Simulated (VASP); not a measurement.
# ScCd (Pm-3m) in VASP: relaxation of cell and atoms with PBEsol

Aim: the relaxation of cell and atoms of ScCd with PBEsol.

Everything below comes from runs of VASP 6.6.1. Logs are shortened: lines on timing, memory, paths and dates and some standing lists are left out, and cuts for length are marked.

### 1 The cell of the first run

The structure is cubic, space group Pm-3m (No. 221). The conventional cell has a = 3.526 Å, b = 3.526 Å, c = 3.526 Å, α = 90.00°, β = 90.00°, γ = 90.00°. Sc (site symmetry m-3m) has 8 Cd at 3.05 Å and 6 Sc at 3.53 Å within 4.0 Å. Cd (site symmetry m-3m) has 8 Sc at 3.05 Å and 6 Cd at 3.53 Å within 4.0 Å.

### 2 Relaxation of cell and atoms, PBEsol

File INCAR:

```
ALGO = Normal
EDIFF = 1E-7
EDIFFG = -0.03
ENCUT = 600
GGA = PS
IBRION = 2
ISIF = 3
ISMEAR = -1
LASPH = T
LCHARG = F
LREAL = F
LWAVE = F
NELM = 100
NSW = 80
PREC = Accurate
SIGMA = 0.05
```

File KPOINTS:

```
k-points
0
Gamma
  12 12 12
```

File POSCAR:

```
ScCd
1.0
    3.5262560000      0.0000000000      0.0000000000
    0.0000000000      3.5262560000      0.0000000000
    0.0000000000      0.0000000000      3.5262560000
Sc Cd
1 1
Direct
    0.5000000000      0.5000000000      0.5000000000
    0.0000000000      0.0000000000      0.0000000000
```

Potentials or basis: VASP PAW PBE potentials, release 64 (Sc_sv, Cd).

On the command line:

```console
$ cat potpaw_PBE.64/Sc_sv/POTCAR potpaw_PBE.64/Cd/POTCAR > POTCAR
$ mpirun -np 1 vasp_std > vasp.out
```

OUTCAR:

```text
EDIFF = 1E-7
   EDIFFG = -0.03
   ENCUT = 600
   GGA = PS
   IBRION = 2
   ISIF = 3
   ISMEAR = -1
   LASPH = T
   LREAL = F
   NELM = 100
   NSW = 80
   PREC = Accurate

 ion  position               nearest neighbor table
   1  0.500  0.500  0.500-   2 3.05   2 3.05   2 3.05   2 3.05   2 3.05   2 3.05   2 3.05   2 3.05

   2  0.000  0.000  0.000-   1 3.05   1 3.05   1 3.05   1 3.05   1 3.05   1 3.05   1 3.05   1 3.05

  LATTYP: Found a simple cubic cell.
 ALAT       =     3.5262560000

  Lattice vectors:

 A1 = (   3.5262560000,   0.0000000000,   0.0000000000)
 A2 = (   0.0000000000,   3.5262560000,   0.0000000000)
 A3 = (   0.0000000000,   0.0000000000,   3.5262560000)

Analysis of symmetry for initial positions (statically):
=====================================================================
 Subroutine PRICEL returns:
 Original cell was already a primitive cell.

 Routine SETGRP: Setting up the symmetry group for a
 simple cubic supercell.

 Subroutine GETGRP returns: Found 48 space group operations
 (whereof 48 operations were pure point group operations)
 out of a pool of 48 trial point group operations.

The static configuration has the point symmetry O_h .

Analysis of symmetry for dynamics (positions and initial velocities):
=====================================================================
 Subroutine PRICEL returns:
 Original cell was already a primitive cell.

 Routine SETGRP: Setting up the symmetry group for a
 simple cubic supercell.

 Subroutine GETGRP returns: Found 48 space group operations
 (whereof 48 operations were pure point group operations)
 out of a pool of 48 trial point group operations.

The dynamic configuration has the point symmetry O_h .

 Subroutine INISYM returns: Found 48 space group operations
 (whereof 48 operations are pure point group operations),
 and found     1 'primitive' translations

----------------------------------------------------------------------------------------

                                     Primitive cell

  volume of cell :      43.8472

  direct lattice vectors                    reciprocal lattice vectors
     3.526256000  0.000000000  0.000000000     0.283586898  0.000000000  0.000000000
     0.000000000  3.526256000  0.000000000     0.000000000  0.283586898  0.000000000
     0.000000000  0.000000000  3.526256000     0.000000000  0.000000000  0.283586898

  length of vectors
     3.526256000  3.526256000  3.526256000     0.283586898  0.283586898  0.283586898

  position of ions in fractional coordinates (direct lattice)
     0.500000000  0.500000000  0.500000000
     0.000000000  0.000000000  0.000000000

[... 100 lines left out ...]
   LORBIT       =      0    0 simple, 1 ext, 2 COOP (PROOUT), +10 PAW based schemes
   GGA     = PS    functional components
   LHFCALC =     F    Hartree Fock is set to
   AEXX    =    0.0000 exact exchange contribution
   IVDW    =     0    specifies the selected vdW correction
   LEPSILON=     F    determine dielectric tensor
   LRPA    =     F    only Hartree local field effects (RPA)
 conjugate gradient relaxation of ions
 non-spin polarized calculation
  energy-cutoff  :      600.00
  volume of cell :       43.85
 maximum number of plane-waves:      1492
   NGX = 15   NGY = 15   NGZ = 15

--------------------------------------- Ionic step        1  -------------------------------------------

 number of electron      23.0000006 magnetization

 Free energy of the ion-electron system (eV)
  ---------------------------------------------------
  ext. energy  EPLUGINS =         0.00000000
  ---------------------------------------------------
  free energy    TOTEN  =        -8.46879108 eV

  energy without entropy =       -8.45110522  energy(sigma->0) =       -8.45994815

------------------------ aborting loop because EDIFF is reached ----------------------------------------

  FORCE on cell =-STRESS in cart. coord.  units (eV):
  Direction    XX          YY          ZZ          XY          YZ          ZX
  --------------------------------------------------------------------------------------
  -------------------------------------------------------------------------------------
  Total       -0.6430940     -0.6430940     -0.6430940      0.0000000      0.0000000     -0.0000000
  in kB      -23.4986816    -23.4986816    -23.4986816      0.0000000      0.0000000     -0.0000000
  external PRESSURE =     -23.4986816 kB  Pullay stress =       0.0000000 kB
[... 59 lines left out ...]
--------------------------------------- Ionic step        3  -------------------------------------------

 number of electron      23.0000012 magnetization

 Free energy of the ion-electron system (eV)
  ---------------------------------------------------
  ext. energy  EPLUGINS =         0.00000000
  ---------------------------------------------------
  free energy    TOTEN  =        -8.47967222 eV

  energy without entropy =       -8.46198731  energy(sigma->0) =       -8.47082977

 E-fermi :   3.7167     XC(G=0): -10.9767

 val. band max:        3.7038718078   @ k =   0.1667   0.1667   0.0000
 cond. band min:       3.7205656856   @ k =   0.1667   0.1667   0.0833
 fundamental gap:      0.0166938779
 Fermi energy:         3.7166668029

 k-point     1 :       0.0000    0.0000    0.0000
  band No.  band energies     occupation
      1     -45.9959      2.00000
      2     -24.6592      2.00000
      3     -24.6592      2.00000
      4     -24.6592      2.00000
      5      -5.1584      2.00000
      6      -5.1584      2.00000
      7      -4.6870      2.00000
      8      -4.6870      2.00000
      9      -4.6870      2.00000
     10      -3.7685      2.00000
     11       3.8837      0.06840
     12       3.8837      0.06840
     13       6.2405      0.00000
     14       6.2405      0.00000
[... 401 lines left out ...]
      2     -24.7596      2.00000
      3     -24.7358      2.00000
      4     -24.6423      2.00000
      5      -5.0873      2.00000
      6      -4.9701      2.00000
      7      -4.8492      2.00000
      8      -4.8138      2.00000
      9      -4.5284      2.00000
     10      -0.2551      2.00000
     11       2.1725      2.00000
     12       3.4297      1.99358
     13       4.4585      0.00000
     14       5.4030      0.00000
     15       5.7628      0.00000

 [... further k-points ...]

------------------------ aborting loop because EDIFF is reached ----------------------------------------

  FORCE on cell =-STRESS in cart. coord.  units (eV):
  Direction    XX          YY          ZZ          XY          YZ          ZX
  --------------------------------------------------------------------------------------
  -------------------------------------------------------------------------------------
  Total       -0.0002223     -0.0002223     -0.0002223      0.0000000      0.0000000      0.0000000
  in kB       -0.0083980     -0.0083980     -0.0083980      0.0000000      0.0000000      0.0000000
  external PRESSURE =      -0.0083980 kB  Pullay stress =       0.0000000 kB
[... 17 lines left out ...]
  FREE ENERGIE OF THE ION-ELECTRON SYSTEM (eV)
  ---------------------------------------------------
  free  energy   TOTEN  =        -8.4796722170 eV

  energy  without entropy=       -8.4619873134  energy(sigma->0) =       -8.47082977

 reached required accuracy - stopping structural energy minimisation
```

CONTCAR:

```text
ScCd
   1.00000000000000
     3.4872759110364431    0.0000000000000000   -0.0000000000000000
     0.0000000000000000    3.4872759110364431   -0.0000000000000000
     0.0000000000000000    0.0000000000000000    3.4872759110364431
  Sc              Cd
     1     1
Direct
     0.5000000000000000    0.5000000000000000    0.5000000000000000
     0.0000000000000000    0.0000000000000000    0.0000000000000000

  0.00000000E+00  0.00000000E+00  0.00000000E+00
  0.00000000E+00  0.00000000E+00  0.00000000E+00
```

Run time: 1.7 min. Hardware: 1 thread of Oxide Virtual Turin-like, shared host; peak memory 0.19 GiB.

Results:

| Quantity | Value |
| --- | --- |
| Free energy | -8.4797 eV |
| Relaxed volume | 21.20 Å³/atom |
| Relaxed cell | a = 3.487 Å, b = 3.487 Å, c = 3.487 Å, α = 90.00°, β = 90.00°, γ = 90.00° |
| Space group after relaxing (to 0.1 Å) | Pm-3m (No. 221) |
| Energy gained by relaxing | 5.4 meV/atom |
| Ionic steps | 3 |
| Pressure after relaxing | 0.0 GPa |
| Band gap on the k mesh | zero (an odd number of electrons rules out a gap without spin polarisation) |

The path:
| step | energy change (eV) | largest force (eV/Å) | pressure (GPa) | volume (Å³) |
| --- | --- | --- | --- | --- |
| 1 | 0.0000 | 0.0000 | -2.35 | 43.85 |
| 2 | -0.0090 | 0.0000 | 1.07 | 41.84 |
| 3 | -0.0109 | 0.0000 | 0.00 | 42.41 |

Final structure:
```
Sc Cd
1.0
     3.48728    0.00000    0.00000
     0.00000    3.48728    0.00000
     0.00000    0.00000    3.48728
Sc Cd
1 1
Cartesian
  1.7436 1.7436 1.7436
  0.0000 0.0000 0.0000
```

Caveat: the PAW data sets were made with another functional, which shifts forces and pressure a little.
